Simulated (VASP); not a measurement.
# Bi2Ru2O7 (Fd-3m) in VASP: a series of runs

Aim: see how the results for Bi2Ru2O7 move with the level of theory and the settings. Levels: PBEsol, LDA. Tasks: relaxation of cell and atoms.

Program: VASP 6.6.1. These are calculated values, not measurements. Logs are shortened: lines on timing, memory, paths and dates and some standing lists are left out, and cuts for length are marked.

## Step 1: The structure

Symmetry: Fd-3m, No. 227, cubic system. Conventional cell: a = 10.281 Å, b = 10.281 Å, c = 10.281 Å, α = 90.00°, β = 90.00°, γ = 90.00°. Bi (site symmetry -3m) has 8 O at 2.23 to 2.53 Å as nearest neighbours. Ru (site symmetry -3m) is surrounded by 6 O at 1.99 Å. O (site symmetry -43m) has 4 Bi at 2.23 Å as nearest neighbours. O (site symmetry 2mm) is surrounded by 2 Ru at 1.99 Å.

The cell is a database's computed one.

## Step 2: Relaxation of cell and atoms, PBEsol

File INCAR:

```
SYSTEM = Bi2Ru2O7
PREC = Accurate ; ENCUT = 600
EDIFF = 1E-6 ; ISMEAR = 1
SIGMA = 0.1 ; LREAL = .FALSE.
LASPH = .TRUE. ; NELM = 80
ALGO = Normal ; ISIF = 3
LWAVE = .FALSE. ; LCHARG = .FALSE.
GGA = PS ; IBRION = 2
NSW = 90 ; EDIFFG = -0.01
KPAR = 8
```

File KPOINTS:

```
Automatic mesh
0
G
  6 6 6
  0 0 0
```

File POSCAR:

```
Bi2Ru2O7
1.0
    0.0000000000      5.1405444400      5.1405444400
    5.1405444400      0.0000000000      5.1405444400
    5.1405444400      5.1405444400      0.0000000000
Bi Ru O
4 4 14
Direct
    0.6250000000      0.6250000000      0.1250000000
    0.6250000000      0.1250000000      0.6250000000
    0.1250000000      0.6250000000      0.6250000000
    0.6250000000      0.6250000000      0.6250000000
    0.1250000000      0.1250000000      0.6250000000
    0.1250000000      0.6250000000      0.1250000000
    0.6250000000      0.1250000000      0.1250000000
    0.1250000000      0.1250000000      0.1250000000
    0.7500000000      0.7500000000      0.7500000000
    0.5000000000      0.5000000000      0.5000000000
    0.0462321400      0.4537678600      0.0462321400
    0.7962321400      0.2037678600      0.7962321400
    0.0462321400      0.0462321400      0.4537678600
    0.4537678600      0.0462321400      0.0462321400
    0.0462321400      0.4537678600      0.4537678600
    0.4537678600      0.4537678600      0.0462321400
    0.4537678600      0.0462321400      0.4537678600
    0.2037678600      0.7962321400      0.7962321400
    0.7962321400      0.2037678600      0.2037678600
    0.2037678600      0.7962321400      0.2037678600
    0.7962321400      0.7962321400      0.2037678600
    0.2037678600      0.2037678600      0.7962321400
```

Potentials or basis: VASP PAW PBE potentials, release 64 (Bi_d, Ru_pv, O).

Command:

```bash
$ cat potpaw_PBE.64/Bi_d/POTCAR potpaw_PBE.64/Ru_pv/POTCAR potpaw_PBE.64/O/POTCAR > POTCAR
$ mpirun -np 8 vasp_std > vasp.out
```

OUTCAR:

```text
SYSTEM = Bi2Ru2O7
   PREC = Accurate
   ENCUT = 600
   EDIFF = 1E-6
   ISMEAR = 1
   LREAL = .FALSE.
   LASPH = .TRUE.
   NELM = 80
   ISIF = 3
   GGA = PS
   IBRION = 2
   NSW = 90
   EDIFFG = -0.01

 ion  position               nearest neighbor table
   1  0.625  0.625  0.125-   9 2.23  10 2.23  11 2.53  14 2.53  19 2.53  20 2.53  16 2.53  21 2.53
                             7 3.63   4 3.63   6 3.63   2 3.63   3 3.63   4 3.63   2 3.63   7 3.63
   2  0.625  0.125  0.625-   9 2.23  10 2.23  13 2.53  14 2.53  19 2.53  22 2.53  12 2.53  17 2.53
                             7 3.63   4 3.63   5 3.63   1 3.63   7 3.63   8 3.63   1 3.63   3 3.63
   3  0.125  0.625  0.625-   9 2.23  10 2.23  11 2.53  13 2.53  20 2.53  22 2.53  15 2.53  18 2.53
                             6 3.63   4 3.63   5 3.63   1 3.63   6 3.63   8 3.63   2 3.63   5 3.63
   4  0.625  0.625  0.625-   9 2.23  10 2.23  16 2.53  21 2.53  12 2.53  17 2.53  18 2.53  15 2.53
                             3 3.63   1 3.63   2 3.63   1 3.63   6 3.63   7 3.63   2 3.63   5 3.63
   5  0.125  0.125  0.625-  13 1.99  22 1.99  15 1.99  17 1.99  18 1.99  12 1.99   2 3.63   3 3.63
                             3 3.63   4 3.63   2 3.63   4 3.63
   6  0.125  0.625  0.125-  16 1.99  21 1.99  11 1.99  18 1.99  20 1.99  15 1.99   1 3.63   3 3.63
                             3 3.63   4 3.63   1 3.63   4 3.63
   7  0.625  0.125  0.125-  16 1.99  21 1.99  12 1.99  17 1.99  19 1.99  14 1.99   1 3.63   2 3.63
                             2 3.63   4 3.63   1 3.63   4 3.63
   8  0.125  0.125  0.125-  13 1.99  22 1.99  14 1.99  19 1.99  20 1.99  11 1.99   2 3.63   3 3.63
                             1 3.63   3 3.63   1 3.63   2 3.63
   9  0.750  0.750  0.750-   4 2.23   2 2.23   3 2.23   1 2.23
  10  0.500  0.500  0.500-   4 2.23   2 2.23   3 2.23   1 2.23
  11  0.046  0.454  0.046-   6 1.99   8 1.99   1 2.53   3 2.53
  12  0.796  0.204  0.796-   5 1.99   7 1.99   2 2.53   4 2.53
  13  0.046  0.046  0.454-   5 1.99   8 1.99   2 2.53   3 2.53
  14  0.454  0.046  0.046-   7 1.99   8 1.99   1 2.53   2 2.53
  15  0.046  0.454  0.454-   5 1.99   6 1.99   3 2.53   4 2.53
  16  0.454  0.454  0.046-   6 1.99   7 1.99   4 2.53   1 2.53
  17  0.454  0.046  0.454-   5 1.99   7 1.99   2 2.53   4 2.53
  18  0.204  0.796  0.796-   5 1.99   6 1.99   3 2.53   4 2.53
  19  0.796  0.204  0.204-   7 1.99   8 1.99   1 2.53   2 2.53
  20  0.204  0.796  0.204-   6 1.99   8 1.99   1 2.53   3 2.53
  21  0.796  0.796  0.204-   6 1.99   7 1.99   4 2.53   1 2.53
  22  0.204  0.204  0.796-   5 1.99   8 1.99   2 2.53   3 2.53

  LATTYP: Found a face centered cubic cell.
 ALAT       =    10.2810888800

  Lattice vectors:

 A1 = (   0.0000000000,   5.1405444400,   5.1405444400)
 A2 = (   5.1405444400,   0.0000000000,   5.1405444400)
 A3 = (   5.1405444400,   5.1405444400,   0.0000000000)

Analysis of symmetry for initial positions (statically):
=====================================================================
 Subroutine PRICEL returns:
 Original cell was already a primitive cell.

 Routine SETGRP: Setting up the symmetry group for a
 face centered cubic supercell.

 Subroutine GETGRP returns: Found 48 space group operations
 (whereof 24 operations were pure point group operations)
 out of a pool of 48 trial point group operations.

The static configuration has the point symmetry T_d .
 The point group associated with its full space group is O_h .

Analysis of symmetry for dynamics (positions and initial velocities):
=====================================================================
 Subroutine PRICEL returns:
 Original cell was already a primitive cell.

 Routine SETGRP: Setting up the symmetry group for a
 face centered cubic supercell.

 Subroutine GETGRP returns: Found 48 space group operations
 (whereof 24 operations were pure point group operations)
 out of a pool of 48 trial point group operations.

The dynamic configuration has the point symmetry T_d .
 The point group associated with its full space group is O_h .

 Subroutine INISYM returns: Found 48 space group operations
 (whereof 24 operations are pure point group operations),
 and found     1 'primitive' translations

----------------------------------------------------------------------------------------

                                     Primitive cell

  volume of cell :     271.6798

  direct lattice vectors                    reciprocal lattice vectors
     0.000000000  5.140544440  5.140544440    -0.097265962  0.097265962  0.097265962
     5.140544440  0.000000000  5.140544440     0.097265962 -0.097265962  0.097265962
     5.140544440  5.140544440  0.000000000     0.097265962  0.097265962 -0.097265962

[... 65 lines left out ...]
     0.016210994  0.016210994 -0.016210994     0.000000000  0.000000000  0.166666667

  Length of vectors
     0.028078265  0.028078265  0.028078265

  Shift w.r.t. Gamma in fractional coordinates (k-lattice)
     0.000000000  0.000000000  0.000000000

 Subroutine IBZKPT returns following result:
 ===========================================

 Found     16 irreducible k-points:

 Following reciprocal coordinates:
            Coordinates               Weight
  0.000000  0.000000  0.000000      1.000000
  0.166667  0.000000  0.000000      8.000000
  0.333333  0.000000  0.000000      8.000000
  0.500000  0.000000  0.000000      4.000000
  0.166667  0.166667  0.000000      6.000000
  0.333333  0.166667  0.000000     24.000000
[... 8 lines left out ...]
 -0.333333  0.333333  0.166667     24.000000
 -0.333333  0.500000  0.166667     12.000000
   k-points           NKPTS =     16   k-points in BZ     NKDIM =     16   number of bands    NBANDS=    120
   number of dos      NEDOS =    301   number of ions     NIONS =     22
   total plane-waves  NPLWV = 216000
   dimension x,y,z NGX =    60 NGY =   60 NGZ =   60
   dimension x,y,z NGXF=   120 NGYF=  120 NGZF=  120
   ions per type =               4   4  14
   NGX,Y,Z   is equivalent  to a cutoff of  13.72, 13.72, 13.72 a.u.
   NGXF,Y,Z  is equivalent  to a cutoff of  27.44, 27.44, 27.44 a.u.
 SYSTEM =  Bi2Ru2O7
   PREC   = accura    normal or accurate (medium, high low for compatibility)
   ISTART =      0    job   : 0-new  1-cont  2-samecut
   ICHARG =      2    charge: 1-file 2-atom 10-const
   ISPIN  =      1    spin polarized calculation?
   LNONCOLLINEAR =      F non collinear calculations
   LSORBIT =      F    spin-orbit coupling
   LASPH  =      T    aspherical Exc in radial PAW
   ENCUT  =  600.0 eV  44.10 Ry    6.64 a.u.  14.52 14.52 14.52*2*pi/ulx,y,z
   NELM   =     80;   NELMIN=  2; NELMDL= -5     # of ELM steps
   EDIFF  = 0.1E-05   stopping-criterion for ELM
   LREAL  =      F    real-space projection
   EDIFFG = -.1E-01   stopping-criterion for IOM
   NSW    =     90    number of steps for IOM
   IBRION =      2    ionic relax: 0-MD 1-quasi-New 2-CG
   NFREE  =      1    steps in history (QN), initial steepest desc. (CG)
   ISIF   =      3    stress and relaxation
   ISYM   =      2    0-nonsym 1-usesym 2-fastsym
   POTIM  = 0.5000    time-step for ionic-motion
   TEBEG  =    0.0;   TEEND  =   0.0 temperature during run
   PSTRESS=    0.0 pullay stress
   NELECT =     200.0000    total number of electrons
   NUPDOWN=      -1.0000    fix difference up-down
   EMIN   =  10.00;   EMAX   =-10.00  energy-range for DOS
   EFERMI =   0.00;   METHOD = LEGACY
   ISMEAR =     1;   SIGMA  =   0.10  broadening in eV -4-tet -1-fermi 0-gaus
   EFERMI_NEDOS =   21; number of points for ismear=-14 and -15
   IALGO  =     38    algorithm
   IMIX   =      4    mixing-type and parameters
     AMIX     =   0.40;   BMIX     =  1.00
     AMIX_MAG =   1.60;   BMIX_MAG =  1.00
  volume/ion in A,a.u.               =      12.35        83.34
  Fermi-wavevector in a.u.,A,eV,Ry     =   1.478197  2.793388 29.729641  2.185067
  Thomas-Fermi vector in A             =   2.592508
   LORBIT       =      0    0 simple, 1 ext, 2 COOP (PROOUT), +10 PAW based schemes
   GGA     = PS    functional components
   LHFCALC =     F    Hartree Fock is set to
   AEXX    =    0.0000 exact exchange contribution
   IVDW    =     0    specifies the selected vdW correction
   LEPSILON=     F    determine dielectric tensor
   LRPA    =     F    only Hartree local field effects (RPA)
 conjugate gradient relaxation of ions
 non-spin polarized calculation
 Methfessel and Paxton  Order N= 1 SIGMA  =   0.10
  energy-cutoff  :      600.00
  volume of cell :      271.68
 maximum number of plane-waves:      9185
 NGX is ok and might be reduce to    60
   NGX = 29   NGY = 29   NGZ = 29

--------------------------------------- Ionic step        1  -------------------------------------------

 number of electron     200.0000006 magnetization

 Free energy of the ion-electron system (eV)
  ---------------------------------------------------
  ext. energy  EPLUGINS =         0.00000000
  ---------------------------------------------------
  free energy    TOTEN  =      -156.97294193 eV

  energy without entropy =     -156.98083007  energy(sigma->0) =     -156.97557131

------------------------ aborting loop because EDIFF is reached ----------------------------------------

  FORCE on cell =-STRESS in cart. coord.  units (eV):
  Direction    XX          YY          ZZ          XY          YZ          ZX
  --------------------------------------------------------------------------------------
  -------------------------------------------------------------------------------------
  Total       -3.7486470     -3.7486470     -3.7486470      0.0000000      0.0000000      0.0000000
  in kB      -22.1068967    -22.1068967    -22.1068967      0.0000000      0.0000000      0.0000000
  external PRESSURE =     -22.1068967 kB  Pullay stress =       0.0000000 kB
[... 267 lines left out ...]
--------------------------------------- Ionic step        6  -------------------------------------------

 number of electron     200.0000015 magnetization

 Free energy of the ion-electron system (eV)
  ---------------------------------------------------
  ext. energy  EPLUGINS =         0.00000000
  ---------------------------------------------------
  free energy    TOTEN  =      -156.99718632 eV

  energy without entropy =     -157.00399910  energy(sigma->0) =     -156.99945725

 E-fermi :   7.7897     XC(G=0): -11.8978

 val. band max:        7.7733776770   @ k =  -0.3333   0.3333   0.0000
 cond. band min:       7.8451810506   @ k =   0.5000   0.5000   0.0000
 fundamental gap:      0.0718033736
 Fermi energy:         7.7897061506

 k-point     1 :       0.0000    0.0000    0.0000
  band No.  band energies     occupation
      1     -35.6423      2.00000
      2     -35.6423      2.00000
      3     -35.6356      2.00000
      4     -35.6356      2.00000
      5     -35.6356      2.00000
      6     -35.6098      2.00000
[... 1829 lines left out ...]
    111      11.1187      0.00000
    112      11.1187      0.00000
 [bands above 112 left out]

------------------------ aborting loop because EDIFF is reached ----------------------------------------

  FORCE on cell =-STRESS in cart. coord.  units (eV):
  Direction    XX          YY          ZZ          XY          YZ          ZX
  --------------------------------------------------------------------------------------
  -------------------------------------------------------------------------------------
  Total        0.0704386      0.0704386      0.0704386      0.0000000      0.0000000      0.0000000
  in kB        0.4194794      0.4194794      0.4194794      0.0000000      0.0000000      0.0000000
  external PRESSURE =       0.4194794 kB  Pullay stress =       0.0000000 kB
[... 37 lines left out ...]
  FREE ENERGIE OF THE ION-ELECTRON SYSTEM (eV)
  ---------------------------------------------------
  free  energy   TOTEN  =      -156.9971863202 eV

  energy  without entropy=     -157.0039991023  energy(sigma->0) =     -156.99945725

 reached required accuracy - stopping structural energy minimisation
```

Wall time 7.8 min (8 MPI ranks of AMD EPYC 9R45 (Zen 5), shared host); peak memory 0.87 GiB.

Results:

```yaml
Free_energy: -156.9972 eV
Relaxed_volume: 12.23 Å³/atom
Relaxed_cell: a = 7.246 Å, b = 7.246 Å, c = 7.246 Å, α = 60.00°, β = 60.00°, γ = 60.00°
Space_group_after_relaxing_to_0.05_Å: Fd-3m (No. 227)
Energy_gained_by_relaxing: 1.1 meV/atom
Ionic_steps: 6
Pressure_after_relaxing: 0.0 GPa
Largest_force_after_relaxing: 0.006 eV/Å
Band_gap_on_the_k_mesh: none (metal or under the smearing width)
```

Forces on the atoms (eV/Å):
```
Bi   0.000  0.000  0.000
Bi   0.000  0.000  0.000
Bi   0.000  0.000  0.000
Bi   0.000  0.000  0.000
Ru   0.000  0.000  0.000
Ru   0.000  0.000  0.000
Ru   0.000  0.000  0.000
Ru   0.000  0.000  0.000
O    0.000  0.000  0.000
O    0.000  0.000  0.000
O    0.000  0.006  0.000
O    0.000  0.006  0.000
O    0.000  0.000  0.006
O    0.006  0.000  0.000
O   -0.006  0.000  0.000
O    0.000  0.000 -0.006
O    0.000 -0.006  0.000
O    0.006  0.000  0.000
O   -0.006  0.000  0.000
O    0.000 -0.006  0.000
O    0.000  0.000  0.006
O    0.000  0.000 -0.006
```

The path:
```
step  energy change (eV)  largest force (eV/Å)  pressure (GPa)  volume (Å³)
   1              0.0000                0.1311           -2.21       271.68
   2              0.0162                0.0574            3.25       265.03
   3             -0.0225                0.0518            0.07       268.78
   4             -0.0224                0.0503            0.11       268.72
   5             -0.0236                0.0289            0.08       268.87
   6             -0.0242                0.0058            0.04       269.04
```

Final structure:
```cif
data_structure
_symmetry_space_group_name_H-M 'P 1'
_symmetry_Int_Tables_number 1
_cell_length_a 7.2462
_cell_length_b 7.2462
_cell_length_c 7.2462
_cell_angle_alpha 60.000
_cell_angle_beta 60.000
_cell_angle_gamma 60.000
_cell_volume 269.04
loop_
_atom_site_label
_atom_site_type_symbol
_atom_site_fract_x
_atom_site_fract_y
_atom_site_fract_z
_atom_site_occupancy
Bi1 Bi 0.62500 0.62500 0.12500 1
Bi2 Bi 0.62500 0.12500 0.62500 1
Bi3 Bi 0.12500 0.62500 0.62500 1
Bi4 Bi 0.62500 0.62500 0.62500 1
Ru1 Ru 0.12500 0.12500 0.62500 1
Ru2 Ru 0.12500 0.62500 0.12500 1
Ru3 Ru 0.62500 0.12500 0.12500 1
Ru4 Ru 0.12500 0.12500 0.12500 1
O1 O 0.75000 0.75000 0.75000 1
O2 O 0.50000 0.50000 0.50000 1
O3 O 0.04697 0.45303 0.04697 1
O4 O 0.79697 0.20303 0.79697 1
O5 O 0.04697 0.04697 0.45303 1
O6 O 0.45303 0.04697 0.04697 1
O7 O 0.04697 0.45303 0.45303 1
O8 O 0.45303 0.45303 0.04697 1
O9 O 0.45303 0.04697 0.45303 1
O10 O 0.20303 0.79697 0.79697 1
O11 O 0.79697 0.20303 0.20303 1
O12 O 0.20303 0.79697 0.20303 1
O13 O 0.79697 0.79697 0.20303 1
O14 O 0.20303 0.20303 0.79697 1
```

Caveat: the PAW data sets were made with another functional, which shifts forces and pressure a little; spin-orbit coupling is left out, which moves the levels of the heavy elements.

(Continued in part 2 of 2.)
